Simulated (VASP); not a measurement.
# A VASP study of CeSb (r2SCAN + U): structure first, properties next, part 2 of 7

Aim: relax CeSb, then compute properties on the relaxed cell. Left out of this account: 1 further run (relaxation: a spoilt try). The start is a cell from a database of measured crystal structures.

VASP 6.6.1, plane waves and PAW; the level of theory is named at each step.

Still holding for the runs below: DFT+U on an f shell has many metastable occupations, and no search among them was made.

Still holding for the runs below: The cell holds one magnetic atom, so no antiferromagnetic order fits into it. Experiment finds antiferromagnetic order in this phase (below 17 K, arxiv:1611.02927), so this ferromagnetic run describes another state. The k-mesh is coarse for a metal.

So far: Starting point; Full relaxation (r2SCAN + U).

The database entry behind the starting cell differs from later determinations by our own check (about 0.3 % short), so it need not match the best structure at ambient conditions.

### 2. Full relaxation (r2SCAN + U) (continued)

Level of this step: r2SCAN, DFT+U (Ce f 7 eV), spin-polarised from a ferromagnetic start (one magnetic atom a cell); plane waves and PAW (Ce, Sb) (VASP).

Spin moment in the PAW sphere by atom:

| atom | spin moment in the PAW sphere (μB) |
| --- | --- |
| Ce1 | 0.762 |
| Sb2 | -0.037 |

It ends with forces that vanish by symmetry and a pressure of 0.04 GPa. The volume lies -2.4 % from that of the database's start, which holds the thermal and zero-point expansion of its experiment.

### 3. Second relaxation

A relaxation keeps the plane waves of the cell it began with, so it is repeated from the new cell, on a basis made for it.

Contents of INCAR:

```
SYSTEM = CeSb
PREC = Accurate
ENCUT = 400
EDIFF = 1E-06
NELM = 100
ISMEAR = 0
SIGMA = 0.05
LREAL = .FALSE.
ALGO = Normal
METAGGA = R2SCAN
LASPH = .TRUE.
NBANDS = 15
ISPIN = 2
MAGMOM = 1 0
LDAU = .TRUE.
LDAUTYPE = 2
LDAUL = 3 -1
LDAUU = 7 0
LDAUJ = 0 0
LDAUPRINT = 1
LMAXMIX = 6
LORBIT = 11
LWAVE = .FALSE.
LCHARG = .FALSE.
KPAR = 2
IBRION = 2
NSW = 60
ISIF = 3
EDIFFG = -0.01
```

Contents of POSCAR:

```
CeSb
1.0
    0.0000000000      3.1738509633      3.1738509633
    3.1738509633      0.0000000000      3.1738509633
    3.1738509633      3.1738509633      0.0000000000
Ce Sb
1 1
Direct
    0.0000000000      0.0000000000      0.0000000000
    0.5000000000      0.5000000000      0.5000000000
```

Contents of KPOINTS:

```
Automatic mesh
0
Gamma
6 6 6
0 0 0
```

PAW data sets: Ce and Sb (PBE family, release 64).

On the command line:

```
$ mpirun -np 2 vasp_std
```

The log of the run:

```text
[banner, memory and clock lines left out]
running    2 mpi-ranks, on    1 nodes
 distrk:  each k-point on    1 cores,    2 groups
 distr:  one band on    1 cores,    1 groups

 POSCAR found type information on POSCAR CeSb
 POSCAR found :  2 types and       2 ions
 [... a notice as in an earlier step ...]

 LDA part: xc-table for (None), standard interpolation
 POSCAR, INCAR and KPOINTS ok, starting setup
 FFT: planning ... GRIDC
 FFT: planning ... GRID_SOFT
 FFT: planning ... GRID
 WAVECAR not read
 entering main loop
       N       E                     dE             d eps       ncg     rms          rms(c)
DAV:   1     0.909499017639E+02    0.90950E+02   -0.56224E+03   960   0.955E+02
DAV:   2    -0.487844350235E+02   -0.13973E+03   -0.13255E+03  1254   0.201E+02
DAV:   3    -0.617330697058E+02   -0.12949E+02   -0.12488E+02  1345   0.824E+01
DAV:   4    -0.622980614090E+02   -0.56499E+00   -0.56309E+00  1578   0.177E+01
DAV:   5    -0.623406957265E+02   -0.42634E-01   -0.42609E-01  1465   0.383E+00    0.864E+00
DAV:   6    -0.562988693612E+02    0.60418E+01   -0.10388E+01  1606   0.186E+01    0.298E+00
DAV:   7    -0.563788730773E+02   -0.80004E-01   -0.13222E+00  1397   0.712E+00    0.232E+00
DAV:   8    -0.568470130097E+02   -0.46814E+00   -0.32156E+00  1594   0.860E+00    0.755E+00
DAV:   9    -0.569421038696E+02   -0.95091E-01   -0.22456E-01  1595   0.401E+00    0.729E+00
DAV:  10    -0.567775103349E+02    0.16459E+00   -0.14582E-01  1625   0.309E+00    0.523E+00
DAV:  11    -0.567034411271E+02    0.74069E-01   -0.46369E-02  1640   0.170E+00    0.425E+00
DAV:  12    -0.565861508082E+02    0.11729E+00   -0.53710E-01  1606   0.614E+00    0.104E+00
DAV:  13    -0.565820819814E+02    0.40688E-02   -0.11330E-01  1792   0.193E+00    0.504E-01
DAV:  14    -0.565840655382E+02   -0.19836E-02   -0.20304E-02  1475   0.130E+00    0.217E-01
DAV:  15    -0.565858299621E+02   -0.17644E-02   -0.93813E-03  1581   0.591E-01    0.705E-01
DAV:  16    -0.565849774832E+02    0.85248E-03   -0.13229E-03  1528   0.306E-01    0.520E-01
DAV:  17    -0.565842253663E+02    0.75212E-03   -0.18769E-03  1619   0.262E-01    0.236E-01
DAV:  18    -0.565844030077E+02   -0.17764E-03   -0.98584E-04  1607   0.240E-01    0.979E-02
DAV:  19    -0.565844588269E+02   -0.55819E-04   -0.47973E-04  1697   0.166E-01    0.228E-02
DAV:  20    -0.565844605675E+02   -0.17407E-05   -0.14226E-04  1620   0.968E-02    0.302E-02
DAV:  21    -0.565844656822E+02   -0.51146E-05   -0.13759E-05  1481   0.269E-02    0.342E-02
DAV:  22    -0.565844641992E+02    0.14829E-05   -0.17197E-05  1543   0.284E-02    0.127E-02
DAV:  23    -0.565844646659E+02   -0.46672E-06   -0.56760E-07   865   0.572E-03
   1 F= -.56584465E+02 E0= -.56578828E+02  d E =-.565845E+02  mag=     0.8384
 curvature:   0.00 expect dE= 0.000E+00 dE for cont linesearch  0.000E+00
 trial: gam= 0.00000 g(F)=  0.281E-62 g(S)=  0.242E-04 ort = 0.000E+00 (trialstep = 0.100E+01)
 search vector abs. value=  0.242E-04
 reached required accuracy - stopping structural energy minimisation
```

Run time: 91 s. Hardware: 2 MPI ranks of AMD EPYC 7R43, shared host; peak memory 0.35 GiB.

From OUTCAR (step 3):

```text
  LATTYP: Found a face centered cubic cell.
 ALAT       =     6.3477019266

The static configuration has the point symmetry O_h .

 Found     16 irreducible k-points:

   ENCUT  =  400.0 eV  29.40 Ry    5.42 a.u.   7.32  7.32  7.32*2*pi/ulx,y,z

   NELECT =      17.0000    total number of electrons

atom =   1  type =  1  l = 3

 onsite density matrix

spin component  1

  0.1518  0.0000  0.1144  0.0000  0.0000 -0.0000 -0.0000
  0.0000  0.0037  0.0000  0.0000 -0.0000  0.0000 -0.0000
  0.1144  0.0000  0.0927 -0.0000 -0.0000  0.0000  0.0000
  0.0000  0.0000 -0.0000  0.2404  0.0000 -0.0000 -0.0000
  0.0000 -0.0000 -0.0000  0.0000  0.0927  0.0000 -0.1144
 -0.0000  0.0000  0.0000 -0.0000  0.0000  0.0041  0.0000
 -0.0000 -0.0000  0.0000 -0.0000 -0.1144  0.0000  0.1518

spin component  2

  0.0072  0.0000  0.0028 -0.0000 -0.0000  0.0000  0.0000
  0.0000  0.0006 -0.0000  0.0000  0.0000  0.0000 -0.0000
  0.0028 -0.0000  0.0058 -0.0000  0.0000 -0.0000 -0.0000
 -0.0000  0.0000 -0.0000  0.0094 -0.0000 -0.0000 -0.0000
 -0.0000  0.0000  0.0000 -0.0000  0.0058  0.0000 -0.0028
  0.0000  0.0000 -0.0000 -0.0000  0.0000  0.0036 -0.0000
  0.0000 -0.0000 -0.0000 -0.0000 -0.0028 -0.0000  0.0072

 occupancies and eigenvectors

  o =  0.0006  v =  0.0000  0.0000  0.0000  0.0000  0.0000  0.0000  0.0000  0.0000 -1.0000 -0.0000  0.0000 -0.0000  0.0000 -0.0000      0.0000  0.0000  0.0000  0.0000  0.0000  0.0000  0.0000  0.0000  0.0000  0.0000  0.0000  0.0000  0.0000  0.0000
  o =  0.0036  v =  0.0000  0.0000  0.0000  0.0000  0.0000  0.0000  0.0000 -0.0003  0.0000  0.0004  0.0000  0.0002  1.0000  0.0002      0.0000  0.0000  0.0000  0.0000  0.0000  0.0000  0.0000  0.0000  0.0000  0.0000  0.0000  0.0000  0.0000  0.0000
  o =  0.0036  v =  0.0000  0.0000  0.0000  0.0000  0.0000  0.0000  0.0000 -0.6121 -0.0000  0.7902 -0.0000 -0.0226 -0.0006 -0.0175      0.0000  0.0000  0.0000  0.0000  0.0000  0.0000  0.0000  0.0000  0.0000  0.0000  0.0000  0.0000  0.0000  0.0000
  o =  0.0036  v =  0.0000  0.0000  0.0000  0.0000  0.0000  0.0000  0.0000  0.0175  0.0000 -0.0226 -0.0000 -0.7902  0.0003 -0.6121      0.0000  0.0000  0.0000  0.0000  0.0000  0.0000  0.0000  0.0000  0.0000  0.0000  0.0000  0.0000  0.0000  0.0000
  o =  0.0037  v = -0.0000 -1.0000  0.0000  0.0000 -0.0000 -0.0000 -0.0000  0.0000  0.0000  0.0000  0.0000  0.0000  0.0000  0.0000      0.0000  0.0000  0.0000  0.0000  0.0000  0.0000  0.0000  0.0000  0.0000  0.0000  0.0000  0.0000  0.0000  0.0000
  o =  0.0041  v =  0.0021  0.0000 -0.0027 -0.0000 -0.7280 -0.3900 -0.5639  0.0000  0.0000  0.0000  0.0000  0.0000  0.0000  0.0000      0.0000  0.0000  0.0000  0.0000  0.0000  0.0000  0.0000  0.0000  0.0000  0.0000  0.0000  0.0000  0.0000  0.0000
  o =  0.0041  v =  0.0069 -0.0000 -0.0089  0.0000 -0.3083  0.9208 -0.2388  0.0000  0.0000  0.0000  0.0000  0.0000  0.0000  0.0000      0.0000  0.0000  0.0000  0.0000  0.0000  0.0000  0.0000  0.0000  0.0000  0.0000  0.0000  0.0000  0.0000  0.0000
  o =  0.0041  v = -0.6123  0.0000  0.7905  0.0000 -0.0059  0.0090 -0.0046  0.0000  0.0000  0.0000  0.0000  0.0000  0.0000  0.0000      0.0000  0.0000  0.0000  0.0000  0.0000  0.0000  0.0000  0.0000  0.0000  0.0000  0.0000  0.0000  0.0000  0.0000
  o =  0.0094  v =  0.0000  0.0000  0.0000  0.0000  0.0000  0.0000  0.0000 -0.0252 -0.0000 -0.0195  0.0010 -0.6121  0.0000  0.7902      0.0000  0.0000  0.0000  0.0000  0.0000  0.0000  0.0000  0.0000  0.0000  0.0000  0.0000  0.0000  0.0000  0.0000
  o =  0.0094  v =  0.0000  0.0000  0.0000  0.0000  0.0000  0.0000  0.0000 -0.7901 -0.0000 -0.6120 -0.0169  0.0195  0.0000 -0.0252      0.0000  0.0000  0.0000  0.0000  0.0000  0.0000  0.0000  0.0000  0.0000  0.0000  0.0000  0.0000  0.0000  0.0000
  o =  0.0094  v =  0.0000  0.0000  0.0000  0.0000  0.0000  0.0000  0.0000 -0.0133 -0.0000 -0.0103  0.9999  0.0009 -0.0000 -0.0012      0.0000  0.0000  0.0000  0.0000  0.0000  0.0000  0.0000  0.0000  0.0000  0.0000  0.0000  0.0000  0.0000  0.0000
  o =  0.2404  v =  0.7906  0.0000  0.6124  0.0000 -0.0000 -0.0000 -0.0000  0.0000  0.0000  0.0000  0.0000  0.0000  0.0000  0.0000      0.0000  0.0000  0.0000  0.0000  0.0000  0.0000  0.0000  0.0000  0.0000  0.0000  0.0000  0.0000  0.0000  0.0000
  o =  0.2404  v =  0.0000  0.0000 -0.0000 -0.0643  0.6111 -0.0000 -0.7889  0.0000  0.0000  0.0000  0.0000  0.0000  0.0000  0.0000      0.0000  0.0000  0.0000  0.0000  0.0000  0.0000  0.0000  0.0000  0.0000  0.0000  0.0000  0.0000  0.0000  0.0000
  o =  0.2404  v =  0.0000  0.0000 -0.0000  0.9979  0.0394 -0.0000 -0.0508  0.0000  0.0000  0.0000  0.0000  0.0000  0.0000  0.0000      0.0000  0.0000  0.0000  0.0000  0.0000  0.0000  0.0000  0.0000  0.0000  0.0000  0.0000  0.0000  0.0000  0.0000

 E-fermi :   7.2318

 spin component 1
 k-point     1 :       0.0000    0.0000    0.0000
  band No.  band energies     occupation
    ...
      4     -12.2604      1.00000
      5      -3.0609      1.00000
      6       6.2892      1.00000
      7       6.2892      1.00000
      8       6.2892      1.00000
      9       7.6123      0.00000
     10       7.6123      0.00000
     11       7.6123      0.00000
     12       8.1484      0.00000
     13       8.1484      0.00000
    ...

 k-point     2 :       0.1667    0.0000    0.0000
  band No.  band energies     occupation
    ...
      4     -12.2628      1.00000
      5      -2.7411      1.00000
      6       5.2838      1.00000
      7       5.6688      1.00000
      8       5.6688      1.00000
      9       7.2734      0.11979
     10       7.4599      0.00000
     11       7.4599      0.00000
     12       8.0279      0.00000
     13       8.0279      0.00000
    ...

 k-point     3 :       0.3333    0.0000    0.0000
  band No.  band energies     occupation
    ...
      5      -1.9971      1.00000
      6       3.6048      1.00000
      7       4.8037      1.00000
      8       4.8037      1.00000
      9       7.2025      0.79667
     10       7.3408      0.00103
     11       7.3408      0.00103
     12       8.7844      0.00000
     13       8.7934      0.00000
     14       8.7934      0.00000
    ...

 k-point     4 :       0.5000    0.0000    0.0000
  band No.  band energies     occupation
    ...
      5      -1.5271      1.00000
      6       2.8088      1.00000
      7       4.4757      1.00000
      8       4.4757      1.00000
      9       7.2200      0.63097
     10       7.3207      0.00599
     11       7.3207      0.00598
     12       8.9177      0.00000
     13       9.2286      0.00000
     14       9.2286      0.00000
    ...

  Total       -0.0182766     -0.0182766     -0.0182766      0.0000000      0.0000000      0.0000000
  in kB       -0.4579494     -0.4579494     -0.4579494      0.0000000      0.0000000      0.0000000
  external PRESSURE =      -0.4579494 kB  Pullay stress =       0.0000000 kB

  energy-cutoff  :      400.00
  volume of cell :       63.94
      direct lattice vectors                 reciprocal lattice vectors
     0.000000000  3.173850963  3.173850963    -0.157537328  0.157537328  0.157537328
     3.173850963  0.000000000  3.173850963     0.157537328 -0.157537328  0.157537328
     3.173850963  3.173850963  0.000000000     0.157537328  0.157537328 -0.157537328

 POSITION                                       TOTAL-FORCE (eV/Angst)
 -----------------------------------------------------------------------------------
      0.00000      0.00000      0.00000        -0.000000      0.000000      0.000000
      3.17385      3.17385      3.17385         0.000000     -0.000000     -0.000000
 -----------------------------------------------------------------------------------
    total drift:                               -0.000000      0.000000      0.000000

  FREE ENERGIE OF THE ION-ELECTRON SYSTEM (eV)
  ---------------------------------------------------
  free  energy   TOTEN  =       -56.5844646659 eV

  energy  without entropy=      -56.5731919463  energy(sigma->0) =      -56.57882831

 total charge
# of ion       s       p       d       f       tot
--------------------------------------------------
    1        2.045   5.755   0.903   0.774   9.478
    2        1.103   1.455   0.019   0.000   2.577
--------------------------------------------------
tot          3.148   7.210   0.922   0.774  12.055

 magnetization (x)
# of ion       s       p       d       f       tot
--------------------------------------------------
    1        0.001  -0.011   0.075   0.696   0.761
    2       -0.006  -0.036   0.004   0.000  -0.037
--------------------------------------------------
tot         -0.004  -0.047   0.079   0.696   0.724

[... 5 parts as in an earlier step ...]

[... 10 further parts left out ...]
```

Little changed from the start: no atom moved by 0.005 Å and no cell edge by 0.1 %.

This step gave:

```
free energy (TOTEN)                               : -56.5845 eV
energy at zero smearing                           : -56.5788 eV
Fermi energy                                      : 7.232 eV
pressure                                          : -0.04579 GPa
moment of the cell, from the last line of the log : 0.8384 μB
SCF cycles over all ionic steps                   : 23
```

It ends with forces that vanish by symmetry and a pressure of -0.05 GPa. The volume moved by under 0.01 %: the run met its threshold at the first step.

(Part 2 of 7 ends here.)

[Lines on the potential files, build, host, timing and source positions are cut from VASP's logs without a mark.]

[Logs are printed without paths, hosts, clocks, repeated set-up lines and the standing remarks that a program may print on its own settings, such as how far it seeks lower states.]

[Hosts, paths, dates, database ids (printed as entryN), source tags and the programs' standing remarks are cut or masked in the printed files.]

[A measured line is paired with the nearest computed mode of its activity, which favours agreement.]

[In band tables of VASP the shares of atoms and orbitals are scaled to a sum of 1 inside the atoms' spheres.]
